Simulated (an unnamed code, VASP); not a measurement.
## GeSe in two plane-wave programs

Wanted: the spread between two codes on one cell, functional and k mesh. The structure shown is the end of the unnamed-code relaxation below.

Calculated with the unnamed code; plane waves, with VASP 6.6.1 beside it; single point at PBEsol with D3(BJ) and single point at PBEsol.

**1. Starting point**

The cell holds 12 atoms: 6 Ge and 6 Se. Its edges and angles: a = 3.820 Å, b = 4.380 Å, c = 28.574 Å, α = 90.0°, β = 90.0°, γ = 90.0°. It derives from GeSe. As first built, before any earlier steps moved the atoms (in the runner's words): kind sheets cut from a layered crystal; sheets 3; fields 0 to 0.4 V/Å. Vacuum lies along c.

**2. The unnamed code: relaxation, PBEsol with D3(BJ)**

The unnamed code runs on its default PAW (the set named soft_2) files.

This run makes the geometry at which the two programs are then compared.

input.yaml

```yaml
crystal:
  lattice:
    - [3.82, 0.0, 0.0]
    - [0.0, 4.38, 0.0]
    - [0.0, 0.0, 28.57382]
  atoms:
    - { symbol: Ge, position: [0.25, 0.394, 0.737521969] }
    - { symbol: Se, position: [0.75, 0.003, 0.727326273] }
    - { symbol: Se, position: [0.25, 0.503, 0.650292121] }
    - { symbol: Ge, position: [0.75, 0.894, 0.640096424] }
    - { symbol: Ge, position: [0.25, 0.106, 0.548712773] }
    - { symbol: Se, position: [0.75, 0.497, 0.538517076] }
    - { symbol: Se, position: [0.25, 0.997, 0.461482924] }
    - { symbol: Ge, position: [0.75, 0.606, 0.451287227] }
    - { symbol: Ge, position: [0.25, 0.394, 0.359903576] }
    - { symbol: Se, position: [0.75, 0.003, 0.349707879] }
    - { symbol: Se, position: [0.25, 0.503, 0.272673727] }
    - { symbol: Ge, position: [0.75, 0.894, 0.262478031] }
kpoints:
  mp_grid: { grid: [6, 6, 1] }
scf:
  occupations: { method: fermi_dirac, width: 0.02 }
  n_extra_bands: 11
hamiltonian:
  xc: pbesol
  pseudopotentials: { kind: paw }
  dispersion: d3bj
output:
  forces: true
  write_potential: true
  volumetric_format: []
relax:
  f_tol: 0.03
  max_steps: 45
```

Launch:

```console
$ dft run input.yaml --threads 4 --pin off --max-ram 11264MiB --backend cpu --events-out ev --progress --plain --runs-dir out
```

Numbers of over 12 decimals in the logs are rounded to 6 here.

The program printed:

```text
scf.n_extra_bands = 11 over 90 filled bands (N_el = 180.0): the run solves 101 bands
Engine: dft, x86_64-unknown-linux-gnu
Pseudopotentials: kind: paw
Pseudopotential: Ge, paw, valence charge 14, recommended cutoff 420 eV (normal), Ge.paw
Pseudopotential: Se, paw, valence charge 16, recommended cutoff 420 eV (normal), Se.paw
Functional definition: PBEsol
  exchange = pbesol_x
  correlation = pbesol_c
Crystal: 12 atoms, lattice volume = 478.086 Å³
Basis set: ecut = 420 eV, 9369 PW (Γ), exchange–correlation on 54×60×384 points (8 copies of the dense FFT grid, shifted against one another)
Bands: 101, of which v1, the nominal top of the filled ones, is band 90 counted from 1 (89 counted from 0)
Symmetry: 4 space group operations
Space group: Pmn21 (ITA 31), of the structure as read, at distance tolerance 7.8e-5 Å
k-points: 16 of 36 (time reversal used)
Non-local potential: Ge, projectors of the file, l = 0: 2, l = 1: 2, l = 2: 3, l = 3: 1
Non-local potential: Se, projectors of the file, l = 0: 2, l = 1: 2, l = 2: 3, l = 3: 1
PAW form: soft (Blöchl's): semilocal exchange-correlation on the pseudo side does not see the compensation charge
PAW frozen core: Ge, regenerated for the run's functional, and the local potential with it (the file was generated under x = pbe(κ = 0.804, μ = 0.219515), c = pbe(β = 0.066725))
PAW frozen core: Se, regenerated for the run's functional, and the local potential with it (the file was generated under x = pbe(κ = 0.804, μ = 0.219515), c = pbe(β = 0.066725))
PAW one-centre angular grid: Ge, 590 points (default); XC on 64 Gauss nodes
PAW one-centre angular grid: Se, 590 points (default); XC on 64 Gauss nodes
Initial density: superposition of atomic densities (neutral atoms: chi_scale 0, normalization atom), corrected by the library's trained network
Initial wavefunctions: pseudopotential atomic-orbital guess
Functional: x = pbesol(κ = 0.804, μ = 0.123457), c = pbesol(β = 0.046)
SCF iter   1: F=—  HF=-58071.895766 eV  |F-HF|=—  |Δ(HF+E_count)|=         —  Δρ=2.01e-3  dr2=5.95e-2  ethr=1.77e-3  ⟨swp⟩=6.6  Hψ=6022  notcnv=0  defer=1
preconditioner: auto → Resta (q_TF=auto, 2.318 Å⁻¹)  ε∞=3.5  [insulator: Δε(μ)=0.836 eV  Ē_g=8.390 eV  σ=0.020 eV  W_gap=1.00  n_scr=112 (ndim 8)  ℏωp=13.2 eV  f_vac=0.421  D(μ)=0.00/eV (n_scr^D=0)  ε∞_Penn≈3.5  vacuum switching on, ρ_ref=5.1e-3 e/Å³]
SCF iter   2: F=—  HF=-58071.882881 eV  |F-HF|=—  |Δ(HF+E_count)|=   1.29e-2  Δρ=9.90e-4  dr2=1.97e-2  ethr=3.30e-5  ⟨swp⟩=2.8  Hψ=2622  notcnv=0  defer=73
SCF iter   3: F=—  HF=-58071.881550 eV  |F-HF|=—  |Δ(HF+E_count)|=   1.33e-3  Δρ=5.96e-4  dr2=4.55e-3  ethr=1.09e-5  ⟨swp⟩=2.0  Hψ=1868  notcnv=0  defer=73
SCF iter   4: F=—  HF=-58071.881691 eV  |F-HF|=—  |Δ(HF+E_count)|=   1.42e-4  Δρ=3.14e-4  dr2=7.81e-4  ethr=2.53e-6  ⟨swp⟩=2.0  Hψ=1740  notcnv=0  defer=73
SCF iter   5: F=—  HF=-58071.881855 eV  |F-HF|=—  |Δ(HF+E_count)|=   1.64e-4  Δρ=8.90e-5  dr2=7.64e-5  ethr=4.34e-7  ⟨swp⟩=2.1  Hψ=2002  notcnv=0  defer=73
SCF iter   6: F=-58071.881888 eV  HF=-58071.881888 eV  |F-HF|=1.19e-7  |Δ(HF+E_count)|=   3.29e-5  Δρ=2.41e-5  dr2=6.35e-6  ethr=1.25e-8  ⟨swp⟩=11.0  Hψ=15494  notcnv=0
[...]
SCF converged after 2 iterations
Free energy (F): -58071.935392 eV
Harris-Foulkes:  -58071.935392 eV  (|F-HF|=1.81e-7)
Internal energy: -58071.935392 eV  (E = F + TS)
E sigma→0 (E₀):  -58071.935392 eV
Fermi energy:    3.377341 eV
--- Per-component energies (eV) ---
  E_band       = -4144.528819
  E_kinetic    = 1368.866462
  E_local      = -194722.457508  (includes V_loc(G=0)·N_el)
  E_nonlocal   = -1059.646461
  E_hartree    = 95881.330163
  E_xc         = -1068.090266
  E_vxc        = -973.422757  (∫ρ·V_xc dr)
  E_paw        = -23053.342467  (= ΣΔE_a)
  E_vpaw       = -520.437012  (= ΣTr[D̂ρ^β])
  E_aug_tail   = -0.001773  (compensation charges beyond the density's cutoff)
  E_ewald      = 64573.122202
  E_disp       = -3.274063  (pairwise vdW)
  E_core_change = 11.558320  (= ΣΔE_core)
  E_smearing   = -0.000000  (= −TS)
  E_closure    = 0.000000  (closes the sum)
  Σ components = -58071.935392   (vs F -58071.935392, Δ=0.00e0)
--- Forces (eV/Å), atoms counted from 1 ---
  atom   1  Ge     0.00000000     0.02832834    -0.02438411
  atom   2  Se    -0.00000000    -0.01691076     0.02237988
  atom   3  Se     0.00000000    -0.02398197    -0.00023836
  atom   4  Ge     0.00000000     0.02380516     0.01334830
  atom   5  Ge    -0.00000000    -0.00878307    -0.00185657
  atom   6  Se     0.00000000    -0.00245903    -0.01959714
  atom   7  Se     0.00000000    -0.00245903     0.01959714
  atom   8  Ge    -0.00000000    -0.00878307     0.00185657
  atom   9  Ge     0.00000000     0.02380516    -0.01334830
  atom  10  Se     0.00000000    -0.02398197     0.00023836
  atom  11  Se    -0.00000000    -0.01691076    -0.02237988
  atom  12  Ge     0.00000000     0.02832834     0.02438411
  max |Σ_I F_I| component: 2.67e-6 eV/Å
--- Band table (eV; the first three rows and the last of 16) ---
  k-point 0: bands = [... 86 lower, 1.4966, 2.1458, 2.5131, 2.7349, 3.9015, 4.8958, 5.3657, 5.4136, ... 7 higher]
  k-point 1: bands = [... 86 lower, 1.8544, 1.8761, 2.2968, 2.5979, 3.9570, 4.9361, 5.2838, 5.4764, ... 7 higher]
  k-point 2: bands = [... 86 lower, 2.0629, 2.5409, 2.7844, 2.9371, 4.1044, 4.3634, 4.5487, 4.5606, ... 7 higher]
  k-point 15: bands = [... 86 lower, 1.3647, 1.3647, 1.4555, 1.4555, 5.6888, 5.6888, 5.7730, 5.7730, ... 7 higher]
--- Relaxed structure (4 steps of the walk, 4 accepted, 0 SCFs on fresh bases) ---
  F+E_penalty+E_count = -58071.93539240 eV   max|allowed force component| = 2.833e-2 eV/Å
  atoms:
    - { symbol: Ge, position: [0.25, 0.395438, 0.733349] }
    - { symbol: Se, position: [0.750000, -0.000169242, 0.728716] }
    - { symbol: Se, position: [0.25, 0.498140, 0.646633] }
    - { symbol: Ge, position: [0.750000, 0.891469, 0.640696] }
    - { symbol: Ge, position: [0.25, 0.111035, 0.548085] }
    - { symbol: Se, position: [0.750000, 0.501089, 0.539928] }
    - { symbol: Se, position: [0.25, 1.001089, 0.460072] }
    - { symbol: Ge, position: [0.750000, 0.611035, 0.451915] }
    - { symbol: Ge, position: [0.25, 0.391469, 0.359304] }
    - { symbol: Se, position: [0.750000, -0.00186037, 0.353367] }
    - { symbol: Se, position: [0.25, 0.499831, 0.271284] }
    - { symbol: Ge, position: [0.750000, 0.895438, 0.266651] }
```

Wall time 2.1 min (4 threads of Intel Xeon at 2.50GHz (Skylake/Cascade Lake), shared host); peak memory 1.5 GiB.

Reading the cycles: dr2 is the Hartree energy of the density residual (eV), the measure of convergence; HF is the Harris–Foulkes estimate of the energy, which meets the free energy F at convergence.

**3. VASP: single point, PBEsol with D3(BJ)**

The same cell, functional, mesh and smearing now go to VASP, with its own data sets and cutoff.

Lines of VASP's logs that name or quote its potential files are left out.

INCAR

```
SYSTEM = GeSe
PREC = Accurate
ENCUT = 410
EDIFF = 1E-06
NELM = 100
ISMEAR = -1
SIGMA = 0.02
LREAL = .FALSE.
ALGO = Normal
GGA = PS
IVDW = 12
NBANDS = 74
LORBIT = 11
LWAVE = .FALSE.
LCHARG = .FALSE.
KPAR = 4
ISIF = 0
```

POSCAR

```
GeSe
1.0
    3.8200000000      0.0000000000      0.0000000000
    0.0000000000      4.3800000000      0.0000000000
    0.0000000000      0.0000000000     28.5738200000
Ge Se
6 6
Direct
    0.2500000000      0.3954376560      0.7333485794
    0.7500000000      0.8914686686      0.6406961191
    0.2500000000      0.1110345930      0.5480846221
    0.7500000000      0.6110345930      0.4519153779
    0.2500000000      0.3914686686      0.3593038809
    0.7500000000      0.8954376560      0.2666514206
    0.7500000000      0.9998307584      0.7287160553
    0.2500000000      0.4981396282      0.6466332183
    0.7500000000      0.5010886958      0.5399281416
    0.2500000000      0.0010886958      0.4600718584
    0.7500000000      0.9981396282      0.3533667817
    0.2500000000      0.4998307584      0.2712839447
```

KPOINTS

```
Automatic mesh
0
Gamma
6 6 1
0 0 0
```

PAW data sets: Ge_d and Se (PBE family, release 64).

Launch:

```console
$ mpirun -np 4 vasp_std
```

The program printed:

```text
[banner, memory and clock lines left out]
running    4 mpi-ranks, on    1 nodes
 distrk:  each k-point on    1 cores,    4 groups
 distr:  one band on    1 cores,    1 groups

 POSCAR found type information on POSCAR GeSe
 POSCAR found :  2 types and      12 ions
|                                                                             |
|               ----> ADVICE to this user running VASP <----                  |
|                                                                             |
|     You enforced a specific xc type in the INCAR file but a different       |
|     [... a line on the potential file left out ...]
|     I HOPE YOU KNOW WHAT YOU ARE DOING!                                     |
|                                                                             |

 LDA part: xc-table for (Slater+PW92), standard interpolation
 POSCAR, INCAR and KPOINTS ok, starting setup
 FFT: planning ... GRIDC
 FFT: planning ... GRID_SOFT
 FFT: planning ... GRID
 WAVECAR not read
 entering main loop
       N       E                     dE             d eps       ncg     rms          rms(c)
DAV:   1     0.133202914128E+04    0.13320E+04   -0.48858E+04  3116   0.239E+03
DAV:   2     0.208646764330E+03   -0.11234E+04   -0.10817E+04  2512   0.709E+02
DAV:   3    -0.327202690182E+02   -0.24137E+03   -0.23430E+03  3068   0.205E+02
DAV:   4    -0.546336809422E+02   -0.21913E+02   -0.21595E+02  2720   0.691E+01
DAV:   5    -0.557026507029E+02   -0.10690E+01   -0.10654E+01  3276   0.157E+01    0.864E+00
DAV:   6    -0.551946624622E+02    0.50799E+00   -0.10805E+00  3184   0.527E+00    0.524E+00
DAV:   7    -0.551330475927E+02    0.61615E-01   -0.51832E-01  3550   0.333E+00    0.784E-01
DAV:   8    -0.551202380860E+02    0.12810E-01   -0.71152E-02  3032   0.173E+00    0.327E-01
DAV:   9    -0.551195378004E+02    0.70029E-03   -0.10649E-02  2766   0.572E-01    0.114E-01
DAV:  10    -0.551192316664E+02    0.30613E-03   -0.11540E-03  3022   0.459E-01    0.621E-02
DAV:  11    -0.551189135988E+02    0.31807E-03   -0.60452E-04  3180   0.158E-01    0.253E-02
DAV:  12    -0.551189537746E+02   -0.40176E-04   -0.17294E-04  2998   0.544E-02    0.181E-02
DAV:  13    -0.551191279067E+02   -0.17413E-03   -0.15306E-04  2664   0.378E-02    0.104E-02
DAV:  14    -0.551192438579E+02   -0.11595E-03   -0.23808E-05  2318   0.301E-02    0.671E-03
DAV:  15    -0.551193530234E+02   -0.10917E-03   -0.15891E-05  2172   0.154E-02    0.368E-03
DAV:  16    -0.551194036173E+02   -0.50594E-04   -0.44468E-06  2054   0.756E-03    0.253E-03
DAV:  17    -0.551194486381E+02   -0.45021E-04   -0.89893E-06  1998   0.742E-03    0.174E-03
DAV:  18    -0.551195128726E+02   -0.64234E-04   -0.22878E-06  1882   0.770E-03    0.931E-04
DAV:  19    -0.551195474735E+02   -0.34601E-04   -0.17543E-06  1918   0.255E-03    0.513E-04
DAV:  20    -0.551195670713E+02   -0.19598E-04   -0.13842E-06  1918   0.257E-03    0.248E-04
DAV:  21    -0.551195703796E+02   -0.33083E-05   -0.14876E-07  1816   0.198E-03    0.117E-04
DAV:  22    -0.551195715662E+02   -0.11865E-05   -0.70086E-08  1694   0.681E-04    0.490E-05
DAV:  23    -0.551195719955E+02   -0.42937E-06   -0.24192E-08  1610   0.725E-04
   1 F= -.58393039E+02 E0= -.58393039E+02  d E =-.315174E-10
```

Parts of OUTCAR (step 3):

```text
ion  position               nearest neighbor table
   1  0.250  0.395  0.733-   8 2.52   7 2.58   7 2.58
   2  0.750  0.891  0.641-   7 2.56   8 2.58   8 2.58
   3  0.250  0.111  0.548-  10 2.56   9 2.57   9 2.57
   4  0.750  0.611  0.452-   9 2.56  10 2.57  10 2.57
   5  0.250  0.391  0.359-  12 2.56  11 2.58  11 2.58
   6  0.750  0.895  0.267-  11 2.52  12 2.58  12 2.58
   7  0.750  1.000  0.729-   2 2.56   1 2.58   1 2.58
   8  0.250  0.498  0.647-   1 2.52   2 2.58   2 2.58
   9  0.750  0.501  0.540-   4 2.56   3 2.57   3 2.57
  10  0.250  0.001  0.460-   3 2.56   4 2.57   4 2.57
  11  0.750  0.998  0.353-   6 2.52   5 2.58   5 2.58
  12  0.250  0.500  0.271-   5 2.56   6 2.58   6 2.58

  LATTYP: Found a simple orthorhombic cell.
 ALAT       =     3.8200000000
 B/A-ratio  =     1.1465968586
 C/A-ratio  =     7.4800575916

 Subroutine GETGRP returns: Found  4 space group operations
 (whereof  1 operations were pure point group operations)

The static configuration has the point symmetry C_1 .
 The point group associated with its full space group is C_2v.

 Found     16 irreducible k-points:

   k-points           NKPTS =     16   k-points in BZ     NKDIM =     16   number of bands    NBANDS=     74

   dimension x,y,z NGX =    28 NGY =   30 NGZ =  192
   dimension x,y,z NGXF=    56 NGYF=   60 NGZF=  384

   ENCUT  =  410.0 eV  30.13 Ry    5.49 a.u.   6.31  7.23 47.18*2*pi/ulx,y,z

   NELECT =     120.0000    total number of electrons

 k-points in reciprocal lattice and weights: Automatic mesh
   0.00000000  0.00000000  0.00000000       0.028
   0.16666667  0.00000000  0.00000000       0.056
   0.33333333  0.00000000  0.00000000       0.056
   0.50000000  0.00000000  0.00000000       0.028
   0.00000000  0.16666667  0.00000000       0.056
   0.16666667  0.16666667  0.00000000       0.111
   0.33333333  0.16666667  0.00000000       0.111
   0.50000000  0.16666667  0.00000000       0.056
   0.00000000  0.33333333  0.00000000       0.056
[...]
0.33333333  0.50000000  0.00000000       0.056
   0.50000000  0.50000000  0.00000000       0.028

 average (electrostatic) potential at core
       1 -78.3300       2 -78.4279       3 -78.4245       4 -78.4245       5 -78.4279
       6 -78.3300       7 -57.5907       8 -57.7358       9 -57.6983      10 -57.6983
      11 -57.7358      12 -57.5907

 E-fermi :   0.9167

 k-point     1 :       0.0000    0.0000    0.0000
  band No.  band energies     occupation
    ...
     56      -1.1254      2.00000
     57      -0.9680      2.00000
     58      -0.3108      2.00000
     59       0.0582      2.00000
     60       0.2800      2.00000
     61       1.4361      0.00000
     62       2.4317      0.00000
     63       2.8954      0.00000
     64       2.9450      0.00000
     65       3.1063      0.00000
    ...

 k-point     2 :       0.1667    0.0000    0.0000
  band No.  band energies     occupation
    ...
     56      -1.1710      2.00000
     57      -0.6892      2.00000
     58      -0.2035      2.00000
     59       0.0533      2.00000
     60       0.1268      2.00000
     61       1.6066      0.00000
     62       2.3988      0.00000
     63       2.8719      0.00000
     64       2.9193      0.00000
     65       3.1699      0.00000
    ...

 k-point     3 :       0.3333    0.0000    0.0000
  band No.  band energies     occupation
    ...
     56      -0.9797      2.00000
     57      -0.5562      2.00000
     58      -0.5151      2.00000
     59      -0.2695      2.00000
     60      -0.2683      2.00000
     61       1.3566      0.00000
     62       1.5675      0.00000
     63       1.8569      0.00000
     64       2.1058      0.00000
     65       2.3504      0.00000
    ...

 Edisp (eV)   -3.27347

  energy-cutoff  :      410.00
  volume of cell :      478.09
      direct lattice vectors                 reciprocal lattice vectors
     3.820000000  0.000000000  0.000000000     0.261780105  0.000000000  0.000000000
     0.000000000  4.380000000  0.000000000     0.000000000  0.228310502  0.000000000
     0.000000000  0.000000000 28.573820000     0.000000000  0.000000000  0.034997071

 POSITION                                       TOTAL-FORCE (eV/Angst)
 -----------------------------------------------------------------------------------
      0.95500      1.73202     20.95457        -0.000000      0.041042     -0.006301
      2.86500      3.90463     18.30714         0.000000      0.036898     -0.003184
      0.95500      0.48633     15.66087         0.000000     -0.022131      0.014096
      2.86500      2.67633     12.91295         0.000000     -0.022131     -0.014096
      0.95500      1.71463     10.26668         0.000000      0.036898      0.003184
      2.86500      3.92202      7.61925        -0.000000      0.041042      0.006301
      2.86500      4.37926     20.82220         0.000000     -0.029413      0.036013
      0.95500      2.18185     18.47678         0.000000     -0.036256     -0.013594
      2.86500      2.19477     15.42781         0.000000      0.009861     -0.008977
      0.95500      0.00477     13.14601         0.000000      0.009861      0.008977
      2.86500      4.37185     10.09704         0.000000     -0.036256      0.013594
      0.95500      2.18926      7.75162         0.000000     -0.029413     -0.036013
 -----------------------------------------------------------------------------------
    total drift:                                0.000000     -0.001443     -0.000080

  FREE ENERGIE OF THE ION-ELECTRON SYSTEM (eV)
  ---------------------------------------------------
  free  energy   TOTEN  =       -58.3930385542 eV

  energy  without entropy=      -58.3930385542  energy(sigma->0) =      -58.39303855

 total charge
# of ion       s       p       d       tot
------------------------------------------
    1        1.314   0.822  10.023  12.159
    2        1.308   0.812  10.028  12.148
    3        1.306   0.815  10.028  12.149
    4        1.306   0.815  10.028  12.149
    5        1.308   0.812  10.028  12.148
    6        1.314   0.822  10.023  12.159
    7        1.476   2.305   0.033   3.815
    8        1.477   2.307   0.039   3.823
    9        1.477   2.303   0.037   3.817
   10        1.477   2.303   0.037   3.817
   11        1.477   2.307   0.039   3.823
   12        1.476   2.305   0.033   3.815
--------------------------------------------------
tot         16.716  18.728  60.376  95.820

[... 3 further parts left out ...]
```

**4. Side by side**

Known differences besides the potentials themselves: the data sets hold 180 valence electrons in the unnamed code (default PAW (the set named soft_2) files) and 120 in VASP; the cutoff is 420 eV in the unnamed code and 410 eV in VASP; the unnamed code makes its cores anew for this functional, VASP keeps those of its PBE data sets; VASP leaves aspherical gradient terms in its spheres out (LASPH is not set), the unnamed code keeps them. Total energies have different zeros and are not compared.

The two programs side by side:

| quantity | unnamed code | VASP | difference |
| --- | --- | --- | --- |
| gap on the k mesh (eV) | 0.881 | 0.876 | +0.004 |

Forces on 7 of the 12 atoms, those with the largest forces and the largest differences (eV/Å; atoms numbered as in POSCAR):

| atom | unnamed code x, y, z | VASP x, y, z |
| --- | --- | --- |
| Ge1 | 0.000, 0.028, -0.024 | 0.000, 0.041, -0.006 |
| Ge2 | 0.000, 0.024, 0.013 | 0.000, 0.037, -0.003 |
| Ge6 | 0.000, 0.028, 0.024 | 0.000, 0.041, 0.006 |
| Se7 | 0.000, -0.017, 0.022 | 0.000, -0.029, 0.036 |
| Se8 | 0.000, -0.024, 0.000 | 0.000, -0.036, -0.014 |
| Se11 | 0.000, -0.024, 0.000 | 0.000, -0.036, 0.014 |
| Se12 | 0.000, -0.017, -0.022 | 0.000, -0.029, -0.036 |

The forces differ by 11 meV/Å r.m.s., which is 55.0 % of the r.m.s. force of 0.02 eV/Å (both taken over all components). A gap on the mesh is an upper bound, since the band edges may lie between its points.

(Part 1 of 2 ends here.)

[Lines on the potential files, build, host, timing and source positions are cut from VASP's logs without a mark.]

[Logs are printed without paths, hosts, clocks, repeated set-up lines and the standing remarks that a program may print on its own settings, such as how far it seeks lower states.]

[Hosts, paths, dates, database ids (printed as entryN), source tags and the programs' standing remarks are cut or masked in the printed files.]
